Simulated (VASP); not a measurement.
# LuNi2B2C (I4/mmm) in VASP: further runs

The runs below take LuNi2B2C through single point, with PBEsol.

All numbers are computed with VASP 6.6.1; they aren't measurements. Logs are shortened: lines on timing, memory, paths and dates and some standing lists are left out, and cuts for length are marked.

## (1) The crystal as given

The structure is tetragonal, space group I4/mmm (No. 139). Conventional cell: a = 3.466 Å, b = 3.466 Å, c = 10.546 Å, α = 90.00°, β = 90.00°, γ = 90.00°. Lu (site symmetry 4/mmm) is surrounded by 4 C at 2.45 Å. Around Ni (site symmetry -4m2) lie 4 B at 2.08 Å. B (site symmetry 4mm) is surrounded by 1 C at 1.49 Å. Around C (site symmetry 4/mmm) lie 2 B at 1.49 Å.

The cell is a database's computed one.

## (2) Single point, PBEsol

INCAR reads:

```
  PREC = Accurate
  ENCUT = 520
  EDIFF = 1E-6
  ISMEAR = 0
  SIGMA = 0.1
  LREAL = F
  LASPH = T
  NELM = 100
  ALGO = Normal
  ISIF = 2
  LWAVE = F
  LCHARG = F
  GGA = PS
  NBANDS = 36
```

KPOINTS reads:

```
regular mesh
0
Gamma
  6 6 6
```

POSCAR reads:

```
LuNi2B2C
1.0
   -1.7330080000      1.7330080000      5.2731900000
    1.7330080000     -1.7330080000      5.2731900000
    1.7330080000      1.7330080000     -5.2731900000
Lu Ni B C
1 2 2 1
Direct
    0.0000000000      0.0000000000      0.0000000000
    0.7500000000      0.2500000000      0.5000000000
    0.2500000000      0.7500000000      0.5000000000
    0.3590180000      0.3590180000      0.0000000000
    0.6409820000      0.6409820000      0.0000000000
    0.5000000000      0.5000000000      0.0000000000
```

Potentials or basis: VASP PAW PBE potentials, release 64 (Lu, Ni, B, C).

Command:

```console
cat potpaw_PBE.64/Lu/POTCAR potpaw_PBE.64/Ni/POTCAR potpaw_PBE.64/B/POTCAR potpaw_PBE.64/C/POTCAR > POTCAR
mpirun -np 1 vasp_std > vasp.out
```

OUTCAR:

```text
PREC = Accurate
   ENCUT = 520
   EDIFF = 1E-6
   ISMEAR = 0
   LREAL = F
   LASPH = T
   NELM = 100
   ISIF = 2
   GGA = PS

 ion  position               nearest neighbor table
   1  0.000  0.000  0.000-   6 2.45   6 2.45   6 2.45   6 2.45   5 2.87   5 2.87   4 2.87   5 2.87
                             4 2.87   5 2.87   4 2.87   4 2.87   2 3.16   2 3.16   2 3.16   3 3.16
   2  0.750  0.250  0.500-   4 2.08   5 2.08   4 2.08   5 2.08   3 2.45   3 2.45   3 2.45   3 2.45
                             1 3.16   1 3.16   1 3.16   1 3.16
   3  0.250  0.750  0.500-   4 2.08   5 2.08   4 2.08   5 2.08   2 2.45   2 2.45   2 2.45   2 2.45
                             1 3.16   1 3.16   1 3.16   1 3.16
   4  0.359  0.359  0.000-   6 1.49   3 2.08   2 2.08   3 2.08   2 2.08   1 2.87   1 2.87   1 2.87
                             1 2.87
   5  0.641  0.641  0.000-   6 1.49   2 2.08   3 2.08   2 2.08   3 2.08   1 2.87   1 2.87   1 2.87
                             1 2.87
   6  0.500  0.500  0.000-   4 1.49   5 1.49   1 2.45   1 2.45   1 2.45   1 2.45

  LATTYP: Found a body centered tetragonal cell.
 ALAT       =     3.4660160000
 C/A-ratio  =     3.0427961094

  Lattice vectors:

 A1 = (  -1.7330080000,   1.7330080000,   5.2731900000)
 A2 = (   1.7330080000,  -1.7330080000,   5.2731900000)
 A3 = (   1.7330080000,   1.7330080000,  -5.2731900000)

Analysis of symmetry for initial positions (statically):
=====================================================================
 Subroutine PRICEL returns:
 Original cell was already a primitive cell.

 Routine SETGRP: Setting up the symmetry group for a
 body centered tetragonal supercell.

 Subroutine GETGRP returns: Found 16 space group operations
 (whereof 16 operations were pure point group operations)
 out of a pool of 16 trial point group operations.

The static configuration has the point symmetry D_4h.

Analysis of symmetry for dynamics (positions and initial velocities):
=====================================================================
 Subroutine PRICEL returns:
 Original cell was already a primitive cell.

 Routine SETGRP: Setting up the symmetry group for a
 body centered tetragonal supercell.

 Subroutine GETGRP returns: Found 16 space group operations
 (whereof 16 operations were pure point group operations)
 out of a pool of 16 trial point group operations.

The dynamic configuration has the point symmetry D_4h.

 Subroutine INISYM returns: Found 16 space group operations
 (whereof 16 operations are pure point group operations),
 and found     1 'primitive' translations

[... 105 lines left out ...]
   NSW    =      0    number of steps for IOM
   IBRION =     -1    ionic relax: 0-MD 1-quasi-New 2-CG
   NFREE  =      0    steps in history (QN), initial steepest desc. (CG)
   ISIF   =      2    stress and relaxation
   ISYM   =      2    0-nonsym 1-usesym 2-fastsym
   POTIM  = 0.5000    time-step for ionic-motion
   TEBEG  =    0.0;   TEEND  =   0.0 temperature during run
   PSTRESS=    0.0 pullay stress
   NELECT =      55.0000    total number of electrons
   NUPDOWN=      -1.0000    fix difference up-down
   EMIN   =  10.00;   EMAX   =-10.00  energy-range for DOS
   EFERMI =   0.00;   METHOD = LEGACY
   ISMEAR =     0;   SIGMA  =   0.10  broadening in eV -4-tet -1-fermi 0-gaus
   EFERMI_NEDOS =   21; number of points for ismear=-14 and -15
   IALGO  =     38    algorithm
   IMIX   =      4    mixing-type and parameters
     AMIX     =   0.40;   BMIX     =  1.00
     AMIX_MAG =   1.60;   BMIX_MAG =  1.00
  volume/ion in A,a.u.               =      10.56        71.25
  Fermi-wavevector in a.u.,A,eV,Ry     =   1.561772  2.951321 33.186389  2.439131
  Thomas-Fermi vector in A             =   2.664788
   LORBIT       =      0    0 simple, 1 ext, 2 COOP (PROOUT), +10 PAW based schemes
   GGA     = PS    functional components
   LHFCALC =     F    Hartree Fock is set to
   AEXX    =    0.0000 exact exchange contribution
   IVDW    =     0    specifies the selected vdW correction
   LEPSILON=     F    determine dielectric tensor
   LRPA    =     F    only Hartree local field effects (RPA)
 non-spin polarized calculation
 Gauss-broadening in eV      SIGMA  =   0.10
  energy-cutoff  :      520.00
  volume of cell :       63.35
 maximum number of plane-waves:      1760
 NGX is ok and might be reduce to    48
   NGX = 21   NGY = 21   NGZ = 21

 number of electron      54.9999999 magnetization

 Free energy of the ion-electron system (eV)
  ---------------------------------------------------
  ext. energy  EPLUGINS =         0.00000000
  ---------------------------------------------------
  free energy    TOTEN  =       -44.12708771 eV

  energy without entropy =      -44.10811604  energy(sigma->0) =      -44.11760187

 E-fermi :   6.8305     XC(G=0): -12.7067

 val. band max:        6.8225046348   @ k =  -0.3333   0.3333   0.3333
 cond. band min:       6.8316208542   @ k =  -0.1667  -0.1667   0.1667
 fundamental gap:      0.0091162194
 Fermi energy:         6.8305063422

 k-point     1 :       0.0000    0.0000    0.0000
  band No.  band energies     occupation
      1     -49.1627      2.00000
      2     -19.8898      2.00000
      3     -19.7850      2.00000
      4     -19.7850      2.00000
      5      -7.2399      2.00000
      6      -2.1653      2.00000
[... 925 lines left out ...]
     35      12.6146      0.00000
     36      12.9229      0.00000

 [... further k-points ...]
[... 5 lines left out ...]
  --------------------------------------------------------------------------------------
  -------------------------------------------------------------------------------------
  Total       -2.1792542     -2.1792542     -1.5691213      0.0000000      0.0000000      0.0000000
  in kB      -55.1167905    -55.1167905    -39.6855638      0.0000000      0.0000000      0.0000000
  external PRESSURE =     -49.9730483 kB  Pullay stress =       0.0000000 kB

 VOLUME and BASIS-vectors are now :
 -----------------------------------------------------------------------------
  energy-cutoff  :      520.00
  volume of cell :       63.35
      direct lattice vectors                 reciprocal lattice vectors
    -1.733008000  1.733008000  5.273190000     0.000000000  0.288515691  0.094819265
     1.733008000 -1.733008000  5.273190000     0.288515691  0.000000000  0.094819265
     1.733008000  1.733008000 -5.273190000     0.288515691  0.288515691  0.000000000

 POSITION                                       TOTAL-FORCE (eV/Angst)
 -----------------------------------------------------------------------------------
      0.00000      0.00000      0.00000        -0.000000     -0.000000     -0.000000
     -0.00000      1.73301      2.63659        -0.000000     -0.000000     -0.000000
      1.73301     -0.00000      2.63659        -0.000000     -0.000000     -0.000000
      0.00000      0.00000      3.78634         0.000000      0.000000     -0.327914
      0.00000      0.00000      6.76004         0.000000      0.000000      0.327914
      0.00000      0.00000      5.27319        -0.000000     -0.000000     -0.000000
 -----------------------------------------------------------------------------------
    total drift:                                0.000000     -0.000000      0.000000

  FREE ENERGIE OF THE ION-ELECTRON SYSTEM (eV)
  ---------------------------------------------------
  free  energy   TOTEN  =       -44.1270877109 eV

  energy  without entropy=      -44.1081160369  energy(sigma->0) =      -44.11760187
```

It took 6.2 min on 1 thread of Intel Xeon Platinum 8375C at 2.90GHz (Ice Lake), shared host; peak memory 0.39 GiB.

Results:

```yaml
Free_energy: -44.1271 eV
Pressure: -5.0 GPa
Largest_force: 0.328 eV/Å
Band_gap_on_the_k_mesh: none (metal or under the smearing width)
```

Forces in eV/Å, atoms in the order of the input:
```
Lu   0.000  0.000  0.000
Ni   0.000  0.000  0.000
Ni   0.000  0.000  0.000
B    0.000  0.000 -0.328
B    0.000  0.000  0.328
C    0.000  0.000  0.000
```

Levels at points of the mesh, in eV from the Fermi level:
```
           k point  band 25  band 26  band 27  band 28  band 29  band 30
(0.00, 0.00, 0.00)    -1.15    -0.66    -0.66    -0.49    -0.49    -0.18
(0.50, 0.00, 0.00)    -2.12    -2.10    -1.86     0.68     1.37     2.82
(0.50, 0.50, 0.00)    -1.76    -1.52    -1.52    -1.11     0.02     1.83
(0.50, 0.50, 0.50)    -1.39    -1.15    -0.49     0.29     2.52     2.52
```

Caveat: the k mesh is coarse (spacing up to 0.43 Å⁻¹), so the values aren't converged; the PAW data sets were made with another functional, which shifts forces and pressure a little. The run has no spin-orbit coupling, so splittings on Lu are missing.

## (3) Single point, PBEsol

INCAR reads:

```
SYSTEM = LuNi2B2C
PREC = Accurate
ENCUT = 520
EDIFF = 1E-6
ISMEAR = 0
SIGMA = 0.1
LREAL = .FALSE.
LASPH = .TRUE.
NELM = 100
ALGO = Normal
ISIF = 2
LWAVE = .FALSE.
LCHARG = .TRUE.
GGA = PS
LELF = .TRUE.
LVHAR = .TRUE.
NBANDS = 36
```

KPOINTS reads:

```
Automatic mesh
0
G
  14 14 14
  0 0 0
```

POSCAR is that of step 2.

Potentials or basis: VASP PAW PBE potentials, release 64 (Lu, Ni, B, C).

Command:

```console
cat potpaw_PBE.64/Lu/POTCAR potpaw_PBE.64/Ni/POTCAR potpaw_PBE.64/B/POTCAR potpaw_PBE.64/C/POTCAR > POTCAR
mpirun -np 1 vasp_std > vasp.out
```

Wall time 32 min (1 thread of Intel Xeon Platinum 8375C at 2.90GHz (Ice Lake), shared host); peak memory 0.8 GiB.

Results (log left out):

| Property | Result |
| --- | --- |
| Free energy | -44.1227 eV |
| Pressure | -4.9 GPa |
| Largest force | 0.326 eV/Å |
| Band gap on the k mesh | none (metal or under the smearing width) |

Forces on the atoms (eV/Å):
```
Lu   0.000  0.000  0.000
Ni   0.000  0.000  0.000
Ni   0.000  0.000  0.000
B    0.000  0.000 -0.326
B    0.000  0.000  0.326
C    0.000  0.000  0.000
```

Stress tensor (GPa, compression positive):
```
-5.73  0.00  0.00
 0.00 -5.73  0.00
 0.00  0.00 -3.30
```

Levels at points of the mesh, in eV from the Fermi level:
```
           k point  band 23  band 24  band 25  band 26  band 27  band 28  band 29  band 30  band 31  band 32
(0.00, 0.00, 0.00)    -1.14    -1.14    -1.13    -0.62    -0.62    -0.48    -0.46    -0.14     4.11     4.18
(0.50, 0.00, 0.00)    -2.44    -2.19    -2.10    -2.08    -1.84     0.71     1.41     2.85     3.76     4.25
(0.50, 0.50, 0.00)    -2.57    -2.05    -1.73    -1.50    -1.49    -1.09     0.04     1.86     3.41     3.75
(0.50, 0.50, 0.50)    -2.07    -1.37    -1.37    -1.13    -0.48     0.32     2.55     2.55     2.57     2.57
```

Caveat: the PAW data sets were made with another functional, which shifts forces and pressure a little. Spin polarisation is off, so any magnetic state and its effect on volume and gap are missing.
